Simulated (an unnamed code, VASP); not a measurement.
# BeS: VASP beside the unnamed code

Aim: how closely do two programs agree when they are given the same cell, functional and k mesh? The cell is taken from a series of VASP runs on this material, whose earlier steps may have relaxed, scaled or displaced it; both programs get it as it stands.

Main program and level: unnamed code; plane waves, with VASP 6.6.1 beside it; band structure at PBE0.

## (1) The starting structure

It takes space group F-43m (No. 216, cubic). Conventional cell: a = 4.870 Å, b = 4.870 Å, c = 4.870 Å, α = 90.00°, β = 90.00°, γ = 90.00°. Nearest to S lie 4 Be at 2.11 Å. Be has 4 S at 2.11 Å nearest. Farther neighbours and most contacts between anions are not listed.

## (2) the unnamed code: band structure, PBE0

The unnamed code runs on its default PAW (the set named soft_2) files.

Levels along a path test the potential and the projectors away from the mesh points.

Input file input.yaml:

```yaml
crystal:
  lattice:
    - [0.0, 2.4351516489, 2.4351516489]
    - [2.4351516489, 0.0, 2.4351516489]
    - [2.4351516489, 2.4351516489, 0.0]
  atoms:
    - { symbol: S, position: [0.25, 0.25, 0.25] }
    - { symbol: Be, position: [0.0, 0.0, 0.0] }
hamiltonian:
  xc: pbe0
  pseudopotentials: { kind: paw }
kpoints:
  mp_grid: { grid: [5, 5, 5] }
  band_path:
    path:
      - [0.0, 0.0, 0.0]
      - [0.5, 0.0, 0.5]
      - [0.5, 0.22222, 0.72222]
      - [0.40278, 0.34722, 0.75]
      - [0.125, 0.125, 0.25]
      - [0.27778, 0.27778, 0.27778]
      - [0.55556, 0.38889, 0.55556]
      - [0.58333, 0.25, 0.66667]
      - [0.5, 0.30556, 0.69444]
      - [0.48611, 0.48611, 0.52778]
      - [0.625, 0.25, 0.625]
      - [0.5, 0.0, 0.5]
    npoints: 1
scf:
  occupations: { method: gaussian, width: 0.03 }
  n_extra_bands: 7
output:
  forces: true
  stress: true
  eigenvalues: true
```

The run is started by

```bash
> dft run input.yaml --threads 4 --pin off --max-ram 9216MiB --backend cpu --events-out ev --progress --plain --runs-dir out
```

Numbers of over 12 decimals in the logs are rounded to 6 here.

The log of the run:

```text
Warning: output.stress: scf.convergence.dr2_threshold = 1e-7 eV (the SCF's general default) is looser than the 2e-10 eV advised for a printed stress (1e-10 eV for each atom of the cell: 2). What an SCF threshold leaves in a stress goes as its square root, and in the free energy as the threshold itself, and one threshold admits the most on a small cell: [figures from the program's tests cut] Set scf.convergence.dr2_threshold to 2e-10 eV or tighter. The threshold is an SCF's pass mark: one that does not reach it within its budget of iterations ends unconverged, or closes short of it on a stop that the run arms, and scf.convergence.dr2_threshold's page says what that costs each kind of run
Warning: output.stress: scf.exx.energy_threshold = 1e-6 eV is looser than the 2e-8 eV advised for a stress under a hybrid functional (1e-8 eV for each atom of the cell: 2). Every SCF of the exchange loop can meet its threshold on dr2 while the loop round them stops early: no threshold on dr2 bounds what that leaves in the stress. Set scf.exx.energy_threshold to 2e-8 eV or tighter. The threshold is the loop's pass mark: a loop that does not reach it within its budget of cycles ends unconverged, and scf.exx.energy_threshold's page has the law
scf.n_extra_bands = 7 over 4 filled bands (N_el = 8.0): the run solves 11 bands
Engine: dft, aarch64-unknown-linux-gnu
Pseudopotentials: kind: paw
Pseudopotential: S, paw, valence charge 6, recommended cutoff 420 eV (normal), S.paw
Pseudopotential: Be, paw, valence charge 2, recommended cutoff 420 eV (normal), Be.paw
Functional definition: PBE0
  parameter a = 0.25
  parameter kappa = 0.804
  parameter beta = 0.066725
  exchange = (1 - a)*pbe_x(kappa = kappa, mu = beta*pi^2/3) + a*exact_x
  correlation = pbe_c(beta = beta)
Crystal: 2 atoms, lattice volume = 28.881 Å³
Basis set: ecut = 420 eV, 537 PW (Γ), exchange–correlation on 48×48×48 points (8 copies of the dense FFT grid, shifted against one another)
Bands: 11, of which v1, the nominal top of the filled ones, is band 4 counted from 1 (3 counted from 0)
Symmetry: 24 space group operations
Space group: F-43m (ITA 216), of the structure as read, at distance tolerance 3.1e-5 Å
k-points: 10 of 125 (time reversal used)
Non-local potential: S, projectors of the file, l = 0: 2, l = 1: 2, l = 2: 2
Non-local potential: Be, projectors of the file, l = 0: 2, l = 1: 2, l = 2: 1
PAW form: soft (Blöchl's): semilocal exchange-correlation on the pseudo side does not see the compensation charge
PAW frozen core: S, regenerated for the run's functional, and the local potential with it (the file was generated under x = pbe(κ = 0.804, μ = 0.219515), c = pbe(β = 0.066725))
PAW frozen core: Be, regenerated for the run's functional, and the local potential with it (the file was generated under x = pbe(κ = 0.804, μ = 0.219515), c = pbe(β = 0.066725))
PAW one-centre angular grid: S, 110 points (default); XC on 64 Gauss nodes
PAW one-centre angular grid: Be, 110 points (default); XC on 64 Gauss nodes
Initial density: superposition of atomic densities (neutral atoms: chi_scale 0, normalization atom), corrected by the library's trained network
Initial wavefunctions: pseudopotential atomic-orbital guess
Functional: x = pbe(κ = 0.804, μ = 0.219515), c = pbe(β = 0.066725), warm-up for x = 0.75 pbe(κ = 0.804, μ = 0.219515) + 0.25 exact, c = pbe(β = 0.066725)
SCF iter   1: F=—  HF=-996.950888 eV  |F-HF|=—  |Δ(HF+E_count)|=         —  Δρ=7.57e-4  dr2=1.25e-4  ethr=1.77e-3  ⟨swp⟩=2.0  Hψ=787  notcnv=0
preconditioner: auto → none  [insulator: Δε(μ)=3.414 eV  Ē_g=15.528 eV  σ=0.030 eV  W_gap=1.00  n_scr=0 (ndim 8)  ℏωp=19.5 eV  f_vac=0.000  D(μ)=0.00/eV (n_scr^D=0)]
SCF iter   2: F=-996.950557 eV  HF=-996.950498 eV  |F-HF|=5.93e-5  |Δ(HF+E_count)|=   3.90e-4  Δρ=3.21e-4  dr2=1.70e-5  ethr=1.56e-6  ⟨swp⟩=2.7  Hψ=178  notcnv=0  defer=4
SCF 1 stopped early in 2 iterations: F = -996.950557 eV  dr2 = 1.70e-5
  greatest PAW one-centre occupation: 0.849 electrons in one spin orbital (limit 2), on the S atom at site 0 (counted from 0), in its partial waves of l = 0
Initial density: handed on by an earlier stage of this run
Initial wavefunctions: those handed on with the density
Functional: x = 0.75 pbe(κ = 0.804, μ = 0.219515) + 0.25 exact, c = pbe(β = 0.066725)
Frozen-core exchange: fock
SCF iter   1: F=—  HF=-998.003477 eV  |F-HF|=—  |Δ(HF+E_count)|=         —  Δρ=3.45e-3  dr2=2.68e-3  ethr=2.12e-6  ⟨swp⟩=7.4  Hψ=545  notcnv=0
preconditioner: auto → none  [insulator: Δε(μ)=5.088 eV  Ē_g=18.241 eV  σ=0.030 eV  W_gap=1.00  n_scr=0 (ndim 8)  ℏωp=19.5 eV  f_vac=0.000  D(μ)=0.00/eV (n_scr^D=0)]
SCF iter   2: F=—  HF=-998.002520 eV  |F-HF|=—  |Δ(HF+E_count)|=   9.57e-4  Δρ=1.58e-3  dr2=6.54e-4  ethr=2.12e-6  ⟨swp⟩=3.0  Hψ=207  notcnv=0
SCF iter   3: F=—  HF=-998.004443 eV  |F-HF|=—  |Δ(HF+E_count)|=   1.92e-3  Δρ=5.47e-4  dr2=9.48e-5  ethr=2.12e-6  ⟨swp⟩=3.2  Hψ=201  notcnv=0  defer=1
iter 4 solved again at ethr=2.04e-8 eV; its pass at ethr=1.06e-6 eV (dr2=1.63e-6 eV) is discarded
SCF iter   4: F=—  HF=-998.004415 eV  |F-HF|=—  |Δ(HF+E_count)|=   2.88e-5  Δρ=8.15e-5  dr2=6.09e-6  ethr=2.04e-8  ⟨swp⟩=3.1  Hψ=409  notcnv=0
SCF iter   5: F=-998.004441 eV  HF=-998.004441 eV  |F-HF|=1.48e-7  |Δ(HF+E_count)|=   2.62e-5  Δρ=7.50e-5  dr2=1.57e-6  ethr=2.04e-8  ⟨swp⟩=3.2  Hψ=196  notcnv=0
SCF 2 stopped early in 5 iterations: F = -998.004441 eV  dr2 = 1.57e-6
  greatest PAW one-centre occupation: 0.855 electrons in one spin orbital (limit 2), on the S atom at site 0 (counted from 0), in its partial waves of l = 0
hybrid outer 1: dexx = +2.403e-3 eV, tail = 4.72e-6 eV
Frozen-core exchange: fock
SCF iter   1: F=—  HF=-998.004451 eV  |F-HF|=—  |Δ(HF+E_count)|=         —  Δρ=3.58e-5  dr2=4.79e-7  ethr=2.95e-7  ⟨swp⟩=4.8  Hψ=277  notcnv=0
preconditioner: auto → none  [insulator: Δε(μ)=5.119 eV  Ē_g=18.242 eV  σ=0.030 eV  W_gap=1.00  n_scr=0 (ndim 8)  ℏωp=19.5 eV  f_vac=0.000  D(μ)=0.00/eV (n_scr^D=0)]
SCF iter   2: F=-998.004451 eV  HF=-998.004451 eV  |F-HF|=2.13e-9  |Δ(HF+E_count)|=   1.44e-7  Δρ=8.62e-6  dr2=7.43e-9  ethr=4.52e-9  ⟨swp⟩=2.3  Hψ=153  notcnv=0
SCF 3 converged in 2 iterations: F = -998.004451 eV  dr2 = 7.43e-9
  Residual-converged pass: ⟨swp⟩=3.5  Hψ=197  notcnv=0  max |occ|·‖R‖ = 2.4e-6 eV (tolerance 2.4e-6 eV)  dr2=7.11e-9  dr2_onsite=1.70e-10  max |Δocc| = 0.0e0
hybrid outer 2: dexx = +2.552e-8 eV, tail = 1.57e-8 eV, Δε = 1.35e-3 eV (about 1.30e-4 eV left of the loop's levels)
NSCF: frozen V_eff on 12 k-points
hybrid SCF converged: 2 outer / 7 inner (+2 warm-up), last move |dexx| = 2.55e-8 eV, tail = 1.57e-8 eV
Stability not checked: this state was not tested for a lower state beside it, because the functional holds exact exchange (a hybrid, or Hartree-Fock), whose exchange loop this test does not read (fock_operator; see scf.lower_state_search)
Free energy (F): -998.004451 eV
Frozen-core exchange: fock
Harris-Foulkes:  -998.004451 eV  (|F-HF|=2.13e-9)
Internal energy: -998.004451 eV  (E = F + TS)
E sigma→0 (E₀):  -998.004451 eV
Fermi energy:    6.737789 eV
--- Per-component energies (eV) ---
  E_band       = -11.699289
  E_kinetic    = 127.796406
  E_local      = -116.691465  (includes V_loc(G=0)·N_el)
  E_nonlocal   = 32.442793
  E_hartree    = 36.151764
  E_xc         = -90.473460
  E_vxc        = -84.374724  (∫ρ·V_xc dr)
  E_exx        = -17.532107  (= α·E_x^exact, valence–valence)
  E_paw        = -670.035928  (= ΣΔE_a)
  E_vpaw       = -8.111475  (= ΣTr[D̂ρ^β])
  E_aug_tail   = 0.000001  (compensation charges beyond the density's cutoff)
  E_ewald      = -299.566332
  E_core_change = -0.096121  (= ΣΔE_core)
  E_smearing   = -0.000000  (= −TS)
  E_closure    = -0.000001  (closes the sum)
  Σ components = -998.004451   (vs F -998.004451, Δ=0.00e0)
--- Forces (eV/Å), atoms counted from 1 ---
  atom   1  S      0.00000000    -0.00000000    -0.00000000
  atom   2  Be     0.00000000     0.00000000    -0.00000000
  max |Σ_I F_I| component: 4.11e-16 eV/Å
--- Stress (GPa, compression-positive) ---
       -0.943588      -0.000000      -0.000000
       -0.000000      -0.943588       0.000000
       -0.000000       0.000000      -0.943588
  P = ⅓ Tr σ = -0.9436 GPa (-9.436 kbar)
--- Band table (eV; the first three rows and the last of 10) ---
  k-point 0: bands = [-10.8728, 4.1785, 4.1785, 4.1785, 11.7952, 11.7952, 11.7952, 11.8552, ... 3 higher]
  k-point 1: bands = [-10.3951, 1.5191, 3.7184, 3.7184, 11.6084, 12.5572, 12.5572, 14.6115, ... 3 higher]
  k-point 2: bands = [-9.3617, -1.6306, 3.1454, 3.1454, 11.4974, 12.7629, 12.7629, 17.1809, ... 3 higher]
  k-point 9: bands = [-8.6838, -0.8210, 0.3551, 1.3987, 12.0520, 13.3199, 14.3566, 17.6079, ... 3 higher]
```

Run time: 11 s. Hardware: 4 threads of Arm Neoverse V1, shared host; peak memory 0.52 GiB; 38 s of CPU time.

Reading the cycles: dr2 is the Hartree energy of the density residual (eV), the measure of convergence; HF is the Harris–Foulkes estimate of the energy, which meets the free energy F at convergence.

## (3) VASP: band structure, PBE0

The same cell, functional, mesh and smearing now go to VASP, with its own data sets and cutoff.

Lines of VASP's logs that name or quote its potential files are left out.

The run reads the wave functions of an earlier VASP run, which isn't shown here.

Input file INCAR:

```
SYSTEM = BeS
PREC = Accurate
ENCUT = 350
EDIFF = 1E-06
NELM = 100
ISMEAR = 0
SIGMA = 0.03
LREAL = .FALSE.
ALGO = Normal
LHFCALC = .TRUE.
AEXX = 0.25
GGA = PE
LASPH = .TRUE.
NBANDS = 10
PRECFOCK = Fast
HFRCUT = -1
LORBIT = 11
LWAVE = .FALSE.
LCHARG = .FALSE.
KPAR = 4
```

Input file POSCAR:

```
BeS
1.0
    0.0000000000      2.4351516489      2.4351516489
    2.4351516489      0.0000000000      2.4351516489
    2.4351516489      2.4351516489      0.0000000000
S Be
1 1
Direct
    0.2500000000      0.2500000000      0.2500000000
    0.0000000000      0.0000000000      0.0000000000
```

Input file KPOINTS:

```
Automatic mesh
0
Gamma
5 5 5
0 0 0
```

Input file KPOINTS_OPT:

```
Line mode
10
Line-mode
Reciprocal
  0.00000000   0.00000000   0.00000000 GAMMA
  0.50000000   0.00000000   0.50000000 X

  0.50000000   0.00000000   0.50000000 X
  0.50000000   0.25000000   0.75000000 W

  0.50000000   0.25000000   0.75000000 W
  0.37500000   0.37500000   0.75000000 K

  0.37500000   0.37500000   0.75000000 K
  0.00000000   0.00000000   0.00000000 GAMMA

  0.00000000   0.00000000   0.00000000 GAMMA
  0.50000000   0.50000000   0.50000000 L

  0.50000000   0.50000000   0.50000000 L
  0.62500000   0.25000000   0.62500000 U

  0.62500000   0.25000000   0.62500000 U
  0.50000000   0.25000000   0.75000000 W

  0.50000000   0.25000000   0.75000000 W
  0.50000000   0.50000000   0.50000000 L

  0.50000000   0.50000000   0.50000000 L
  0.37500000   0.37500000   0.75000000 K

  0.62500000   0.25000000   0.62500000 U
  0.50000000   0.00000000   0.50000000 X
```

The projector-augmented-wave data sets are S and Be (PBE family, release 64).

The run is started by

```bash
> mpirun -np 4 vasp_std
```

The log of the run:

```text
[banner, memory and clock lines left out]
running    4 mpi-ranks, on    1 nodes
 distrk:  each k-point on    1 cores,    4 groups
 distr:  one band on    1 cores,    1 groups

 POSCAR found type information on POSCAR S Be
 POSCAR found :  2 types and       2 ions
 LDA part: xc-table for (Slater+PW92), standard interpolation
 found WAVECAR, reading the header
 POSCAR, INCAR and KPOINTS ok, starting setup
 FFT: planning ... GRIDC
 FFT: planning ... GRID_SOFT
 FFT: planning ... GRID
 HFRCUT set to (new)   9.516483
 reading WAVECAR
 the WAVECAR file was read successfully
 initial charge from wavefunction
 entering main loop
       N       E                     dE             d eps       ncg     rms          rms(c)
DAV:   1    -0.119694485023E+02   -0.11969E+02   -0.52851E-01   228   0.568E+00    0.245E+00
DAV:   2    -0.119737791328E+02   -0.43306E-02   -0.10683E-02   242   0.718E-01    0.181E+00
DAV:   3    -0.119727711691E+02    0.10080E-02   -0.10213E-03   236   0.190E-01    0.107E+00
DAV:   4    -0.119725029188E+02    0.26825E-03   -0.38678E-04   246   0.104E-01    0.634E-01
DAV:   5    -0.119724271400E+02    0.75779E-04   -0.60827E-05   258   0.455E-02    0.363E-01
DAV:   6    -0.119723987753E+02    0.28365E-04   -0.92270E-06   244   0.236E-02    0.201E-01
DAV:   7    -0.119723891166E+02    0.96587E-05   -0.39836E-06   224   0.161E-02    0.109E-01
DAV:   8    -0.119723862388E+02    0.28778E-05   -0.16372E-06   206   0.100E-02    0.577E-02
DAV:   9    -0.119723854415E+02    0.79724E-06   -0.55898E-07   130   0.604E-03
   1 F= -.11972385E+02 E0= -.11972385E+02  d E =-.115764E-11
 Start KPOINTS_OPT (optional k-point list driver)
k-point batch [1-10\100]
       N       E                     dE             ncg
DAV:   1     0.152079877915E+03   -0.11673E+04      200
DAV:   2    -0.139882466810E+03   -0.29196E+03      260
DAV:   3    -0.157985283906E+03   -0.18103E+02      274
DAV:   4    -0.158167900254E+03   -0.18262E+00      266
DAV:   5    -0.158169195743E+03   -0.12955E-02      262
DAV:   6    -0.158169205146E+03   -0.94032E-05      258
DAV:   7    -0.158169205247E+03   -0.10053E-06      246
[...]
k-point batch [91-100\100]
       N       E                     dE             ncg
DAV:   1     0.198345107452E+02   -0.30086E+04      200
DAV:   2    -0.230144011860E+03   -0.24998E+03      280
DAV:   3    -0.243253428325E+03   -0.13109E+02      300
DAV:   4    -0.243377553309E+03   -0.12412E+00      308
DAV:   5    -0.243378037598E+03   -0.48429E-03      302
DAV:   6    -0.243378038746E+03   -0.11487E-05      290
DAV:   7    -0.243378038750E+03   -0.34712E-08      310
```

From OUTCAR (step 3):

```text
ion  position               nearest neighbor table
   1  0.250  0.250  0.250-   2 2.11   2 2.11   2 2.11   2 2.11
   2  0.000  0.000  0.000-   1 2.11   1 2.11   1 2.11   1 2.11

  LATTYP: Found a face centered cubic cell.
 ALAT       =     4.8703032978

 Subroutine GETGRP returns: Found 24 space group operations
 (whereof 24 operations were pure point group operations)

The static configuration has the point symmetry T_d .

 Found     10 irreducible k-points:

   k-points           NKPTS =     10   k-points in BZ     NKDIM =    125   number of bands    NBANDS=     10

   dimension x,y,z NGX =    24 NGY =   24 NGZ =   24
   dimension x,y,z NGXF=    48 NGYF=   48 NGZF=   48

   ENCUT  =  350.0 eV  25.72 Ry    5.07 a.u.   5.25  5.25  5.25*2*pi/ulx,y,z

   NELECT =       8.0000    total number of electrons

 k-points in reciprocal lattice and weights: Automatic mesh
   0.00000000  0.00000000  0.00000000       0.008
   0.20000000  0.00000000  0.00000000       0.064
   0.40000000  0.00000000  0.00000000       0.064
   0.20000000  0.20000000  0.00000000       0.048
   0.40000000  0.20000000  0.00000000       0.192
  -0.40000000  0.20000000  0.00000000       0.192
  -0.20000000  0.20000000  0.00000000       0.096
   0.40000000  0.40000000  0.00000000       0.048
  -0.40000000  0.40000000  0.00000000       0.096
  -0.40000000  0.40000000  0.20000000       0.192

  exchange ACFDT corr.  =         0.00000000  see jH, gK, PRB 81, 115126

 average (electrostatic) potential at core
       1 -82.2776       2 -32.2907

 E-fermi :   3.1489

 k-point     1 :       0.0000    0.0000    0.0000
  band No.  band energies     occupation
      1     -12.0282      2.00000
      2       3.0158      2.00000
      3       3.0158      2.00000
      4       3.0158      2.00000
      5      10.6350      0.00000
      6      10.6350      0.00000
      7      10.6350      0.00000
      8      10.6942      0.00000
      9      18.0419      0.00000
    ...

 k-point     2 :       0.2000    0.0000    0.0000
  band No.  band energies     occupation
      1     -11.5572      2.00000
      2       0.3648      2.00000
      3       2.5588      2.00000
      4       2.5588      2.00000
      5      10.4514      0.00000
      6      11.3994      0.00000
      7      11.3994      0.00000
      8      13.4529      0.00000
      9      16.9463      0.00000
    ...

 k-point     3 :       0.4000    0.0000    0.0000
  band No.  band energies     occupation
      1     -10.5192      2.00000
      2      -2.7911      2.00000
      3       1.9832      2.00000
      4       1.9832      2.00000
      5      10.3393      0.00000
      6      11.6092      0.00000
      7      11.6092      0.00000
      8      16.0190      0.00000
      9      18.9358      0.00000
    ...

  energy-cutoff  :      350.00
  volume of cell :       28.88
      direct lattice vectors                 reciprocal lattice vectors
     0.000000000  2.435151649  2.435151649    -0.205326022  0.205326022  0.205326022
     2.435151649  0.000000000  2.435151649     0.205326022 -0.205326022  0.205326022
     2.435151649  2.435151649  0.000000000     0.205326022  0.205326022 -0.205326022

 POSITION                                       TOTAL-FORCE (eV/Angst)
 -----------------------------------------------------------------------------------
      1.21758      1.21758      1.21758        -0.000000     -0.000000     -0.000000
      0.00000      0.00000      0.00000         0.000000      0.000000      0.000000
 -----------------------------------------------------------------------------------
    total drift:                               -0.000000      0.000000      0.000000

  FREE ENERGIE OF THE ION-ELECTRON SYSTEM (eV)
  ---------------------------------------------------
  free  energy   TOTEN  =       -11.9723854415 eV

  energy  without entropy=      -11.9723854415  energy(sigma->0) =      -11.97238544

 total charge
# of ion       s       p       d       tot
------------------------------------------
    1        1.298   2.546   0.000   3.845
    2        0.380   0.639   0.000   1.019
--------------------------------------------------
tot          1.679   3.185   0.000   4.864

[... 3 further parts left out ...]
```

The k-mesh is coarse for unscreened exact exchange, which converges slowly with it.

## (4) Comparison

Known differences besides the potentials themselves: exact exchange at q = 0 is treated differently, which shows on coarse meshes; VASP keeps PBE cores, the unnamed code makes them for the functional; the cutoff is 420 eV in the unnamed code and 350 eV in VASP; VASP takes a coarser grid for exact exchange (PRECFOCK = Fast). Total energies have different zeros and are not compared.

Compared:

| quantity | unnamed code | VASP | difference |
| --- | --- | --- | --- |
| gap over the path points (eV) | 4.803 | 4.802 | +0.002 |

Levels at points of the path, from each program's valence-band top (eV; 3 filled, then empty):

| k (reciprocal lattice) | unnamed code | VASP |
| --- | --- | --- |
| 0.000 0.000 0.000 | 0.00 0.00 0.00 7.62 7.62 7.62 | 0.00 0.00 0.00 7.62 7.62 7.62 |
| 0.500 0.000 0.500 | -5.52 -2.85 -2.85 4.80 6.71 15.17 | -5.51 -2.85 -2.85 4.80 6.72 15.19 |
| 0.500 0.222 0.722 | -4.77 -4.09 -3.56 8.05 9.71 10.80 | -4.77 -4.09 -3.56 8.05 9.73 10.81 |
| 0.403 0.347 0.750 | -4.99 -4.40 -2.49 6.33 9.47 12.44 | -4.99 -4.39 -2.49 6.33 9.49 12.46 |
| 0.125 0.125 0.250 | -2.38 -1.21 -0.24 7.89 8.21 8.55 | -2.38 -1.21 -0.23 7.89 8.21 8.55 |
| 0.278 0.278 0.278 | -4.08 -0.73 -0.73 7.38 8.62 8.62 | -4.08 -0.73 -0.73 7.39 8.63 8.63 |
| 0.556 0.389 0.556 | -5.98 -2.48 -1.55 7.38 9.30 9.73 | -5.97 -2.47 -1.54 7.38 9.31 9.74 |
| 0.583 0.250 0.667 | -4.96 -4.37 -2.64 6.57 9.50 12.13 | -4.96 -4.37 -2.63 6.57 9.52 12.15 |
| 0.500 0.306 0.694 | -5.01 -4.09 -2.97 8.12 9.36 11.16 | -5.00 -4.08 -2.97 8.13 9.37 11.18 |
| 0.486 0.486 0.528 | -6.31 -1.22 -1.14 7.40 8.48 8.60 | -6.30 -1.22 -1.14 7.40 8.49 8.61 |

Among the levels compared at these points, filled levels agree within 8 meV and empty ones within 29 meV.

## (5) Results

```json
{
 "difference in gap over the path points (band structure, PBE0)": "0.0016 eV"
}
```

What this shows: The difference in gap over the path points is 0.0016 eV (band structure, PBE0), within the 0.08 eV picked in this series as the mark of a large difference. How closely two codes agree says nothing of how well the functional describes the real material.

[Lines on the potential files, build, host, timing and source positions are cut from VASP's logs without a mark.]

[Logs are printed without paths, hosts, clocks, repeated set-up lines and the standing remarks that a program may print on its own settings, such as how far it seeks lower states.]

[Hosts, paths, dates, database ids (printed as entryN), source tags and the programs' standing remarks are cut or masked in the printed files.]
